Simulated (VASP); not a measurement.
# ZrSbPd (Pnma) in VASP: single point with r2SCAN

Aim: the single point of ZrSbPd with r2SCAN.

Program: VASP 6.6.1. These are calculated values, not measurements. Logs are shortened: lines on timing, memory, paths and dates and some standing lists are left out, and cuts for length are marked.

### 1 The cell of the first run

The structure is orthorhombic, space group Pnma (No. 62). Conventional cell: a = 6.807 Å, b = 4.298 Å, c = 7.936 Å, α = 90.00°, β = 90.00°, γ = 90.00°. Within 3.9 Å of Zr (site symmetry m) lie 6 Sb at 2.93 to 3.69 Å and 6 Pd at 3.09 to 3.21 Å and 4 Zr at 3.51 to 3.77 Å. Sb (site symmetry m) has 4 Pd at 2.62 to 2.72 Å and 5 Zr at 2.93 to 3.04 Å within 3.5 Å. Pd (site symmetry m) has 4 Sb at 2.62 to 2.72 Å and 6 Zr at 3.09 to 3.21 Å and 2 Pd at 3.32 Å within 3.5 Å.

### 2 Single point, r2SCAN

Input file POSCAR:

```
ZrSbPd
1.0
    6.8066724900      0.0000000000      0.0000000000
    0.0000000000      4.2981236200      0.0000000000
    0.0000000000      0.0000000000      7.9358397500
Zr Sb Pd
4 4 4
Direct
    0.5172962559      0.2500000000      0.6947194664
    0.9827037441      0.7500000000      0.1947194664
    0.0172962559      0.2500000000      0.8052805336
    0.4827037441      0.7500000000      0.3052805336
    0.2671743215      0.2500000000      0.1066410920
    0.2328256785      0.7500000000      0.6066410920
    0.7671743215      0.2500000000      0.3933589080
    0.7328256785      0.7500000000      0.8933589080
    0.6644244921      0.2500000000      0.0736379816
    0.8355755079      0.7500000000      0.5736379816
    0.1644244921      0.2500000000      0.4263620184
    0.3355755079      0.7500000000      0.9263620184
```

Input file INCAR.step1:

```
SYSTEM = ZrSbPd
ALGO = Normal
EDIFF = 1E-4
ENCUT = 520
GGA = PE
ISMEAR = -1
KPAR = 4
LASPH = .True.
LCHARG = .False.
LREAL = .False.
LWAVE = .True.
NBANDS = 66
NELM = 100
PREC = Accurate
SIGMA = 0.1
```

Input file INCAR.step2:

```
SYSTEM = ZrSbPd
ALGO = Normal
EDIFF = 1E-7
ENCUT = 520
ISIF = 2
ISMEAR = -1
ISTART = 1
KPAR = 4
LASPH = .True.
LCHARG = .False.
LMIXTAU = .True.
LREAL = .False.
LWAVE = .False.
METAGGA = R2SCAN
NBANDS = 66
NELM = 100
PREC = Accurate
SIGMA = 0.1
```

Input file KPOINTS:

```
k-points
0
Gamma
  5 8 5
  0 0 0
```

Potentials or basis: VASP PAW PBE potentials, release 64 (Zr_sv, Sb, Pd).

Command:

```bash
cat potpaw_PBE.64/Zr_sv/POTCAR potpaw_PBE.64/Sb/POTCAR potpaw_PBE.64/Pd/POTCAR > POTCAR
cp INCAR.step1 INCAR
mpirun -np 4 vasp_std > vasp.out
cp INCAR.step2 INCAR
mpirun -np 4 vasp_std > vasp.out
```

OUTCAR:

```text
SYSTEM = ZrSbPd
   EDIFF = 1E-7
   ENCUT = 520
   ISIF = 2
   ISMEAR = -1
   ISTART = 1
   LASPH = .True.
   LREAL = .False.
   METAGGA = R2SCAN
   NELM = 100
   PREC = Accurate

 ion  position               nearest neighbor table
   1  0.517  0.250  0.695-   7 2.93   6 2.98   6 2.98   8 3.04   8 3.04  12 3.09  12 3.09   9 3.17
                            10 3.20  10 3.20  11 3.21   3 3.51   3 3.51   5 3.69   4 3.77   4 3.77
   2  0.983  0.750  0.195-   8 2.93   5 2.98   5 2.98   7 3.04   7 3.04  11 3.09  11 3.09  10 3.17
                             9 3.20   9 3.20  12 3.21   4 3.51   4 3.51   6 3.69   3 3.77   3 3.77
   3  0.017  0.250  0.805-   5 2.93   8 2.98   8 2.98   6 3.04   6 3.04  10 3.09  10 3.09  11 3.17
                            12 3.20  12 3.20   9 3.21   1 3.51   1 3.51   7 3.69   2 3.77   2 3.77
   4  0.483  0.750  0.305-   6 2.93   7 2.98   7 2.98   5 3.04   5 3.04   9 3.09   9 3.09  12 3.17
                            11 3.20  11 3.20  10 3.21   2 3.51   2 3.51   8 3.69   1 3.77   1 3.77
   5  0.267  0.250  0.107-  12 2.62  12 2.62  11 2.63   9 2.72   3 2.93   2 2.98   2 2.98   4 3.04
                             4 3.04   1 3.69
   6  0.233  0.750  0.607-  11 2.62  11 2.62  12 2.63  10 2.72   4 2.93   1 2.98   1 2.98   3 3.04
                             3 3.04   2 3.69
   7  0.767  0.250  0.393-  10 2.62  10 2.62   9 2.63  11 2.72   1 2.93   4 2.98   4 2.98   2 3.04
                             2 3.04   3 3.69
   8  0.733  0.750  0.893-   9 2.62   9 2.62  10 2.63  12 2.72   2 2.93   3 2.98   3 2.98   1 3.04
                             1 3.04   4 3.69
   9  0.664  0.250  0.074-   8 2.62   8 2.62   7 2.63   5 2.72   4 3.09   4 3.09   1 3.17   2 3.20
                             2 3.20   3 3.21  12 3.32  12 3.32
  10  0.836  0.750  0.574-   7 2.62   7 2.62   8 2.63   6 2.72   3 3.09   3 3.09   2 3.17   1 3.20
                             1 3.20   4 3.21  11 3.32  11 3.32
  11  0.164  0.250  0.426-   6 2.62   6 2.62   5 2.63   7 2.72   2 3.09   2 3.09   3 3.17   4 3.20
                             4 3.20   1 3.21  10 3.32  10 3.32
  12  0.336  0.750  0.926-   5 2.62   5 2.62   6 2.63   8 2.72   1 3.09   1 3.09   4 3.17   3 3.20
                             3 3.20   2 3.21   9 3.32   9 3.32

  LATTYP: Found a simple orthorhombic cell.
 ALAT       =     4.2981236200
 B/A-ratio  =     1.5836381388
 C/A-ratio  =     1.8463498149

  Lattice vectors:

 A1 = (   0.0000000000,  -4.2981236200,   0.0000000000)
 A2 = (   6.8066724900,   0.0000000000,   0.0000000000)
 A3 = (   0.0000000000,   0.0000000000,   7.9358397500)

Analysis of symmetry for initial positions (statically):
=====================================================================
 Subroutine PRICEL returns:
 Original cell was already a primitive cell.

 Routine SETGRP: Setting up the symmetry group for a
 simple orthorhombic supercell.

 Subroutine GETGRP returns: Found  8 space group operations
 (whereof  2 operations were pure point group operations)
 out of a pool of  8 trial point group operations.

The static configuration has the point symmetry S_2 .
 The point group associated with its full space group is D_2h.

Analysis of symmetry for dynamics (positions and initial velocities):
=====================================================================
 Subroutine PRICEL returns:
 Original cell was already a primitive cell.

 Routine SETGRP: Setting up the symmetry group for a
 simple orthorhombic supercell.

 Subroutine GETGRP returns: Found  8 space group operations
 (whereof  2 operations were pure point group operations)
 out of a pool of  8 trial point group operations.

The dynamic configuration has the point symmetry S_2 .
 The point group associated with its full space group is D_2h.

 Subroutine INISYM returns: Found  8 space group operations
 (whereof  2 operations are pure point group operations),
 and found     1 'primitive' translations

----------------------------------------------------------------------------------------

                                     Primitive cell

  volume of cell :     232.1703

  direct lattice vectors                    reciprocal lattice vectors
     6.806672490  0.000000000  0.000000000     0.146914664  0.000000000  0.000000000
     0.000000000  4.298123620  0.000000000     0.000000000  0.232659665  0.000000000
     0.000000000  0.000000000  7.935839750     0.000000000  0.000000000  0.126010609

  length of vectors
     6.806672490  4.298123620  7.935839750     0.146914664  0.232659665  0.126010609

  position of ions in fractional coordinates (direct lattice)
     0.517296256  0.250000000  0.694719466
[... 38 lines left out ...]
     0.029382933  0.000000000  0.000000000     0.200000000  0.000000000  0.000000000
     0.000000000  0.029082458  0.000000000     0.000000000  0.125000000  0.000000000
     0.000000000  0.000000000  0.025202122     0.000000000  0.000000000  0.200000000

  Length of vectors
     0.029382933  0.029082458  0.025202122

  Shift w.r.t. Gamma in fractional coordinates (k-lattice)
     0.000000000  0.000000000  0.000000000

 Subroutine IBZKPT returns following result:
 ===========================================

 Found     45 irreducible k-points:

 Following reciprocal coordinates:
            Coordinates               Weight
  0.000000  0.000000  0.000000      1.000000
  0.200000  0.000000  0.000000      2.000000
  0.400000  0.000000  0.000000      2.000000
  0.000000  0.125000  0.000000      2.000000
  0.200000  0.125000  0.000000      4.000000
  0.400000  0.125000  0.000000      4.000000
[... 16 lines left out ...]
  0.200000  0.250000  0.200000      8.000000
  0.400000  0.250000  0.200000      8.000000
 [... further k-points ...]
   k-points           NKPTS =     45   k-points in BZ     NKDIM =     45   number of bands    NBANDS=     66
   number of dos      NEDOS =    301   number of ions     NIONS =     12
   total plane-waves  NPLWV = 103680
   dimension x,y,z NGX =    54 NGY =   32 NGZ =   60
   dimension x,y,z NGXF=   108 NGYF=   64 NGZF=  120
   ions per type =               4   4   4
   NGX,Y,Z   is equivalent  to a cutoff of  13.19, 12.38, 12.57 a.u.
   NGXF,Y,Z  is equivalent  to a cutoff of  26.38, 24.75, 25.14 a.u.
 SYSTEM =  ZrSbPd
   PREC   = accura    normal or accurate (medium, high low for compatibility)
   ISTART =      1    job   : 0-new  1-cont  2-samecut
   ICHARG =      0    charge: 1-file 2-atom 10-const
   ISPIN  =      1    spin polarized calculation?
   LNONCOLLINEAR =      F non collinear calculations
   LSORBIT =      F    spin-orbit coupling
   LASPH  =      T    aspherical Exc in radial PAW
   ENCUT  =  520.0 eV  38.22 Ry    6.18 a.u.  12.66  7.99 14.76*2*pi/ulx,y,z
   NELM   =    100;   NELMIN=  2; NELMDL=  0     # of ELM steps
   EDIFF  = 0.1E-06   stopping-criterion for ELM
   LREAL  =      F    real-space projection
   EDIFFG = 0.1E-05   stopping-criterion for IOM
   NSW    =      0    number of steps for IOM
   IBRION =     -1    ionic relax: 0-MD 1-quasi-New 2-CG
   NFREE  =      0    steps in history (QN), initial steepest desc. (CG)
   ISIF   =      2    stress and relaxation
   ISYM   =      2    0-nonsym 1-usesym 2-fastsym
   POTIM  = 0.5000    time-step for ionic-motion
   TEBEG  =    0.0;   TEEND  =   0.0 temperature during run
   PSTRESS=    0.0 pullay stress
   NELECT =     108.0000    total number of electrons
   NUPDOWN=      -1.0000    fix difference up-down
   EMIN   =  10.00;   EMAX   =-10.00  energy-range for DOS
   EFERMI =   0.00;   METHOD = LEGACY
   ISMEAR =    -1;   SIGMA  =   0.10  broadening in eV -4-tet -1-fermi 0-gaus
   EFERMI_NEDOS =   21; number of points for ismear=-14 and -15
   IALGO  =     38    algorithm
   IMIX   =      4    mixing-type and parameters
     AMIX     =   0.40;   BMIX     =  1.00
     AMIX_MAG =   1.60;   BMIX_MAG =  1.00
  volume/ion in A,a.u.               =      19.35       130.56
  Fermi-wavevector in a.u.,A,eV,Ry     =   1.268471  2.397063 21.892027  1.609019
  Thomas-Fermi vector in A             =   2.401564
   LORBIT       =      0    0 simple, 1 ext, 2 COOP (PROOUT), +10 PAW based schemes
   METAGGA = R2SCAN    functional components
   LHFCALC =     F    Hartree Fock is set to
   AEXX    =    0.0000 exact exchange contribution
   IVDW    =     0    specifies the selected vdW correction
   LEPSILON=     F    determine dielectric tensor
   LRPA    =     F    only Hartree local field effects (RPA)
 non-spin polarized calculation
  energy-cutoff  :      520.00
  volume of cell :      232.17
 maximum number of plane-waves:      6296
 NGX is ok and might be reduce to    54
   NGX = 25   NGY = 15   NGZ = 29

 number of electron     107.9999986 magnetization

 Free energy of the ion-electron system (eV)
  ---------------------------------------------------
  ext. energy  EPLUGINS =         0.00000000
  ---------------------------------------------------
  free energy    TOTEN  =      -295.36393800 eV

  energy without entropy =     -295.18345462  energy(sigma->0) =     -295.27369631

 E-fermi :  10.9694     XC(G=0): -12.5947

 val. band max:       10.9568012155   @ k =   0.2000   0.0000   0.0000
 cond. band min:      10.9697073853   @ k =   0.4000   0.3750   0.0000
 fundamental gap:      0.0129061699
 Fermi energy:        10.9693660160

 k-point     1 :       0.0000    0.0000    0.0000
  band No.  band energies     occupation
      1     -40.3407      2.00000
      2     -40.3336      2.00000
      3     -40.3238      2.00000
      4     -40.3170      2.00000
      5     -17.7692      2.00000
      6     -17.7657      2.00000
[... 1645 lines left out ...]
     65      13.4776      0.00000
     66      13.6065      0.00000

 [... further k-points ...]
[... 5 lines left out ...]
  --------------------------------------------------------------------------------------
  -------------------------------------------------------------------------------------
  Total        4.0050585      4.3838029      4.2588280     -0.0000000      0.0000000      0.0000000
  in kB       27.6383939     30.2520602     29.3896247     -0.0000000      0.0000000      0.0000000
  external PRESSURE =      29.0933596 kB  Pullay stress =       0.0000000 kB

 VOLUME and BASIS-vectors are now :
 -----------------------------------------------------------------------------
  energy-cutoff  :      520.00
  volume of cell :      232.17
      direct lattice vectors                 reciprocal lattice vectors
     6.806672490  0.000000000  0.000000000     0.146914664  0.000000000  0.000000000
     0.000000000  4.298123620  0.000000000     0.000000000  0.232659665  0.000000000
     0.000000000  0.000000000  7.935839750     0.000000000  0.000000000  0.126010609

 POSITION                                       TOTAL-FORCE (eV/Angst)
 -----------------------------------------------------------------------------------
      3.52107      1.07453      5.51318        -0.007713      0.000000     -0.006659
      6.68894      3.22359      1.54526         0.007713      0.000000     -0.006659
      0.11773      1.07453      6.39058        -0.007713      0.000000      0.006659
      3.28561      3.22359      2.42266         0.007713     -0.000000      0.006659
      1.81857      1.07453      0.84629         0.005632     -0.000000     -0.003120
      1.58477      3.22359      4.81421        -0.005632      0.000000     -0.003120
      5.22190      1.07453      3.12163         0.005632     -0.000000      0.003120
      4.98810      3.22359      7.08955        -0.005632     -0.000000      0.003120
      4.52252      1.07453      0.58438        -0.000028     -0.000000      0.002674
      5.68749      3.22359      4.55230         0.000028     -0.000000      0.002674
      1.11918      1.07453      3.38354        -0.000028     -0.000000     -0.002674
      2.28415      3.22359      7.35146         0.000028     -0.000000     -0.002674
 -----------------------------------------------------------------------------------
    total drift:                               -0.000000      0.000000     -0.000000

  FREE ENERGIE OF THE ION-ELECTRON SYSTEM (eV)
  ---------------------------------------------------
  free  energy   TOTEN  =      -295.3639380020 eV

  energy  without entropy=     -295.1834546237  energy(sigma->0) =     -295.27369631
```

Wall time 19 min (4 MPI ranks of Intel Xeon Platinum 8259CL at 2.50GHz (Skylake/Cascade Lake), shared host); peak memory 0.74 GiB.

What came out:

| Quantity | Value |
| --- | --- |
| Free energy | -295.3639 eV |
| Pressure | 2.9 GPa |
| Largest force | 0.010 eV/Å |
| Band gap on the k mesh | zero (bands 54 and 55 overlap by 0.34 eV) |

Forces on the atoms (eV/Å):
```
Zr  -0.008  0.000 -0.007
Zr   0.008  0.000 -0.007
Zr  -0.008  0.000  0.007
Zr   0.008  0.000  0.007
Sb   0.006  0.000 -0.003
Sb  -0.006  0.000 -0.003
Sb   0.006  0.000  0.003
Sb  -0.006  0.000  0.003
Pd   0.000  0.000  0.003
Pd   0.000  0.000  0.003
Pd   0.000  0.000 -0.003
Pd   0.000  0.000 -0.003
```

Stress tensor (GPa, compression positive):
```
2.76 0.00 0.00
0.00 3.03 0.00
0.00 0.00 2.94
```

Levels at points of the mesh, in eV from the Fermi level:
| k point | band 52 | band 53 | band 54 | band 55 | band 56 | band 57 |
| --- | --- | --- | --- | --- | --- | --- |
| (0.00, 0.00, 0.00) | -0.85 | -0.02 | 0.22 | 0.39 | 0.52 | 0.62 |
| (0.00, 0.50, 0.00) | -1.44 | 0.10 | 0.10 | 0.38 | 0.38 | 0.92 |

Caveat: the PAW data sets were made with another functional, which shifts forces and pressure a little; spin-orbit coupling is left out, which moves the levels of the heavy elements.
